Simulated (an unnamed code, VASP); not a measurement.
# Cross-check of CuI between VASP and the unnamed code, part 2 of 4

Aim: how closely do two programs agree when they are given the same cell, functional and k mesh? The cell is taken from a series of runs on this material, whose earlier steps may have relaxed, scaled, displaced or heated it; both programs get it as it stands.

VASP 6.6.1 and the unnamed code.

So far: Starting point; VASP: zone-centre phonons, LDA.

### 2. VASP: zone-centre phonons, LDA (continued)

Level of this step: LDA; plane waves and PAW (Cu, I) (VASP).

OUTCAR, selected parts (step 2):

```text
ion  position               nearest neighbor table
   1  0.667  0.333  0.594-   4 2.54   3 2.61   3 2.61   3 2.61   2 2.66   2 2.66   2 2.66
   2  0.333  0.667  0.406-   3 2.54   4 2.61   4 2.61   4 2.61   1 2.66   1 2.66   1 2.66
   3  0.333  0.667  0.767-   2 2.54   1 2.61   1 2.61   1 2.61
   4  0.667  0.333  0.233-   1 2.54   2 2.61   2 2.61   2 2.61

  LATTYP: Found a hexagonal cell.
 ALAT       =     4.0071397345
 C/A-ratio  =     1.7505569515

 Subroutine GETGRP returns: Found 12 space group operations
 (whereof 12 operations were pure point group operations)

The static configuration has the point symmetry D_3d.

 Found     43 irreducible k-points:

   k-points           NKPTS =     43   k-points in BZ     NKDIM =     43   number of bands    NBANDS=     24

   dimension x,y,z NGX =    28 NGY =   28 NGZ =   48
   dimension x,y,z NGXF=    56 NGYF=   56 NGZF=   96

   ENCUT  =  400.0 eV  29.40 Ry    5.42 a.u.   6.53  6.53 11.44*2*pi/ulx,y,z

   NELECT =      36.0000    total number of electrons

 k-points in reciprocal lattice and weights: Automatic mesh
   0.00000000  0.00000000  0.00000000       0.003
   0.11111111 -0.00000000  0.00000000       0.019
   0.22222222  0.00000000  0.00000000       0.019
   0.33333333 -0.00000000  0.00000000       0.019
   0.44444444  0.00000000  0.00000000       0.019
   0.11111111  0.11111111  0.00000000       0.019
   0.22222222  0.11111111  0.00000000       0.037
   0.33333333  0.11111111  0.00000000       0.037
   0.44444444  0.11111111  0.00000000       0.019
[...]
0.33333333  0.22222222  0.50000000       0.037
   0.33333333  0.33333333  0.50000000       0.006

 average (electrostatic) potential at core
       1 -65.9581       2 -65.9581       3 -91.6827       4 -91.6827

[...]
4.007139734  0.000000000  0.000000000     0.249554562  0.144080393  0.000000000
    -2.003569867  3.470284807  0.000000000     0.000000000  0.288160787  0.000000000
     0.000000000  0.000000000  7.014726318     0.000000000  0.000000000  0.142557237

 POSITION                                       TOTAL-FORCE (eV/Angst)
 -----------------------------------------------------------------------------------
      2.00357      1.15676      4.16804         0.000000      0.000000      0.015495
     -0.00000      2.31352      2.84668        -0.000000     -0.000000     -0.015495
     -0.00000      2.31352      5.38339         0.000000      0.000000      0.015696
      2.00357      1.15676      1.63134         0.000000     -0.000000     -0.015696
 -----------------------------------------------------------------------------------
    total drift:                               -0.000000      0.000000     -0.000000

 MACROSCOPIC STATIC DIELECTRIC TENSOR (including local field effects in DFT)
 ------------------------------------------------------
           6.551399     0.000000    -0.000000
           0.000000     6.551399     0.000000
           0.000000     0.000000     6.086497
 ------------------------------------------------------

 PIEZOELECTRIC TENSOR (including local field effects)  for field in x, y, z        (C/m^2)
          XX          YY          ZZ          XY          YZ          ZX
  --------------------------------------------------------------------------------
  x     0.00000     0.00000     0.00000     0.00000     0.00000     0.00000
  y     0.00000     0.00000     0.00000     0.00000     0.00000     0.00000
  z     0.00000     0.00000     0.00000     0.00000     0.00000     0.00000

 BORN EFFECTIVE CHARGES (including local field effects) (in |e|, cummulative output)
 ---------------------------------------------------------------------------------
 ion    1
    1     0.96878     0.00000    -0.00000
    2     0.00000     0.96878     0.00000
    3     0.00000     0.00000     0.70275
 ion    2
    1     0.96878     0.00000    -0.00000
    2     0.00000     0.96878     0.00000
    3     0.00000     0.00000     0.70275
 ion    3
    1    -0.96878    -0.00000     0.00000
    2    -0.00000    -0.96878    -0.00000
    3    -0.00000     0.00000    -0.70275
 ion    4
    1    -0.96878    -0.00000     0.00000
    2    -0.00000    -0.96878    -0.00000
    3    -0.00000     0.00000    -0.70275

 Eigenvectors and eigenvalues of the dynamical matrix
 ----------------------------------------------------

   1 f  =    5.350103 THz    33.615689 2PiTHz  178.460230 cm-1    22.126239 meV
             X         Y         Z           dx          dy          dz
      2.003570  1.156762  4.168044    -0.000000    0.000000   -0.575951
     -0.000000  2.313523  2.846683     0.000000   -0.000000   -0.575951
     -0.000000  2.313523  5.383385     0.000000   -0.000000    0.410221
      2.003570  1.156762  1.631341    -0.000000    0.000000    0.410221

   2 f  =    4.974959 THz    31.258592 2PiTHz  165.946784 cm-1    20.574770 meV
             X         Y         Z           dx          dy          dz
      2.003570  1.156762  4.168044    -0.000000   -0.000000    0.481763
     -0.000000  2.313523  2.846683     0.000000    0.000000   -0.481763
     -0.000000  2.313523  5.383385     0.000000    0.000000    0.517595
      2.003570  1.156762  1.631341    -0.000000   -0.000000   -0.517595

   3 f  =    4.034900 THz    25.352021 2PiTHz  134.589760 cm-1    16.686996 meV
             X         Y         Z           dx          dy          dz
      2.003570  1.156762  4.168044    -0.386299   -0.461764   -0.000000
     -0.000000  2.313523  2.846683     0.386299    0.461764    0.000000
     -0.000000  2.313523  5.383385     0.237971    0.284459   -0.000000
      2.003570  1.156762  1.631341    -0.237971   -0.284459    0.000000

   4 f  =    4.034900 THz    25.352021 2PiTHz  134.589760 cm-1    16.686996 meV
             X         Y         Z           dx          dy          dz
      2.003570  1.156762  4.168044    -0.461764    0.386299   -0.000000
     -0.000000  2.313523  2.846683     0.461764   -0.386299    0.000000
     -0.000000  2.313523  5.383385     0.284459   -0.237971    0.000000
      2.003570  1.156762  1.631341    -0.284459    0.237971   -0.000000

   5 f  =    3.427000 THz    21.532474 2PiTHz  114.312406 cm-1    14.172926 meV
             X         Y         Z           dx          dy          dz
      2.003570  1.156762  4.168044    -0.000000    0.000000    0.517595
     -0.000000  2.313523  2.846683    -0.000000   -0.000000   -0.517595
     -0.000000  2.313523  5.383385     0.000000   -0.000000   -0.481763
      2.003570  1.156762  1.631341     0.000000   -0.000000    0.481763

   6 f  =    2.996646 THz    18.828480 2PiTHz   99.957342 cm-1    12.393125 meV
             X         Y         Z           dx          dy          dz
      2.003570  1.156762  4.168044    -0.369900   -0.442164   -0.000000
     -0.000000  2.313523  2.846683    -0.369900   -0.442164   -0.000000
     -0.000000  2.313523  5.383385     0.262735    0.314063   -0.000000
      2.003570  1.156762  1.631341     0.262735    0.314063   -0.000000

   7 f  =    2.996646 THz    18.828480 2PiTHz   99.957342 cm-1    12.393125 meV
             X         Y         Z           dx          dy          dz
      2.003570  1.156762  4.168044    -0.442164    0.369900   -0.000000
     -0.000000  2.313523  2.846683    -0.442164    0.369900    0.000000
     -0.000000  2.313523  5.383385     0.314063   -0.262735    0.000000
      2.003570  1.156762  1.631341     0.314063   -0.262735   -0.000000

   8 f  =    1.106803 THz     6.954248 2PiTHz   36.918970 cm-1     4.577367 meV
             X         Y         Z           dx          dy          dz
      2.003570  1.156762  4.168044    -0.237983   -0.284449   -0.000000
     -0.000000  2.313523  2.846683     0.237983    0.284449   -0.000000
     -0.000000  2.313523  5.383385    -0.386318   -0.461748   -0.000000
      2.003570  1.156762  1.631341     0.386318    0.461748   -0.000000

   9 f  =    1.106803 THz     6.954248 2PiTHz   36.918970 cm-1     4.577367 meV
             X         Y         Z           dx          dy          dz
      2.003570  1.156762  4.168044    -0.284449    0.237983    0.000000
     -0.000000  2.313523  2.846683     0.284449   -0.237983    0.000000
     -0.000000  2.313523  5.383385    -0.461748    0.386318    0.000000
      2.003570  1.156762  1.631341     0.461748   -0.386318    0.000000

  10 f/i=    0.005298 THz     0.033291 2PiTHz    0.176734 cm-1     0.021912 meV
             X         Y         Z           dx          dy          dz
      2.003570  1.156762  4.168044    -0.408136    0.033017    0.000000
     -0.000000  2.313523  2.846683    -0.408136    0.033017    0.000000
     -0.000000  2.313523  5.383385    -0.574608    0.046485    0.000000
      2.003570  1.156762  1.631341    -0.574608    0.046485    0.000000

  11 f/i=    0.005298 THz     0.033291 2PiTHz    0.176734 cm-1     0.021912 meV
             X         Y         Z           dx          dy          dz
      2.003570  1.156762  4.168044    -0.033017   -0.408136    0.000000
     -0.000000  2.313523  2.846683    -0.033017   -0.408136    0.000000
     -0.000000  2.313523  5.383385    -0.046485   -0.574608    0.000000
      2.003570  1.156762  1.631341    -0.046485   -0.574608    0.000000

  12 f/i=    0.016432 THz     0.103247 2PiTHz    0.548121 cm-1     0.067958 meV
             X         Y         Z           dx          dy          dz
      2.003570  1.156762  4.168044    -0.000000   -0.000000   -0.410221
     -0.000000  2.313523  2.846683    -0.000000   -0.000000   -0.410221
     -0.000000  2.313523  5.383385    -0.000000   -0.000000   -0.575951
      2.003570  1.156762  1.631341    -0.000000   -0.000000   -0.575951

 MACROSCOPIC STATIC DIELECTRIC TENSOR IONIC CONTRIBUTION
 ------------------------------------------------------
           2.235306     0.000000    -0.000000
           0.000000     2.235306     0.000000
          -0.000000     0.000000     0.368670
 ------------------------------------------------------

 ELASTIC MODULI CONTR FROM IONIC RELAXATION (kBar)
 Direction    XX          YY          ZZ          XY          YZ          ZX
 --------------------------------------------------------------------------------
 XX        -271.1573    -39.6015   -245.2117     -0.0000    -95.2082     -0.0000
 YY         -39.6015   -271.1573   -245.2117     -0.0000     95.2082      0.0000
 ZZ        -245.2117   -245.2117  -1061.6390     -0.0000     -0.0000     -0.0000
 XY          -0.0000     -0.0000     -0.0000   -115.7779      0.0000   -114.6323
 YZ         -95.2082     95.2082     -0.0000      0.0000    -78.2983     -0.0000
 ZX          -0.0000      0.0000     -0.0000   -114.6323     -0.0000   -149.5700
 --------------------------------------------------------------------------------

 PIEZOELECTRIC TENSOR IONIC CONTR  for field in x, y, z        (C/m^2)
          XX          YY          ZZ          XY          YZ          ZX
  --------------------------------------------------------------------------------
  x    -0.00000     0.00000    -0.00000     0.00000    -0.00000    -0.00000
  y    -0.00000     0.00000    -0.00000     0.00000    -0.00000     0.00000
  z    -0.00000    -0.00000    -0.00000     0.00000     0.00000     0.00000
```

The dielectric response converges more slowly with the mesh than energies do, so tensor and charges may still move on a finer one.

Run times and hardware (LDA, CuI, 4 atoms, k-mesh 9×9×4), on shared hosts:

| program | run | cutoff | hardware | wall time |
| --- | --- | --- | --- | --- |
| VASP | DFPT phonons and dielectric response | 400 eV | 2 MPI ranks of AMD EPYC 7R43 (Zen 3) | not given |
| unnamed code | DFPT phonons | 420 eV | 2 threads of Intel Xeon Platinum 8488C (Sapphire Rapids) | 3.6 min |

(Continued in part 3 of 4.)

[Lines on the potential files, build, host, timing and source positions are cut from VASP's logs without a mark.]

[Logs are printed without paths, hosts, clocks, repeated set-up lines and the standing remarks that a program may print on its own settings, such as how far it seeks lower states.]

[Hosts, paths, dates, database ids (printed as entryN), source tags and the programs' standing remarks are cut or masked in the printed files.]
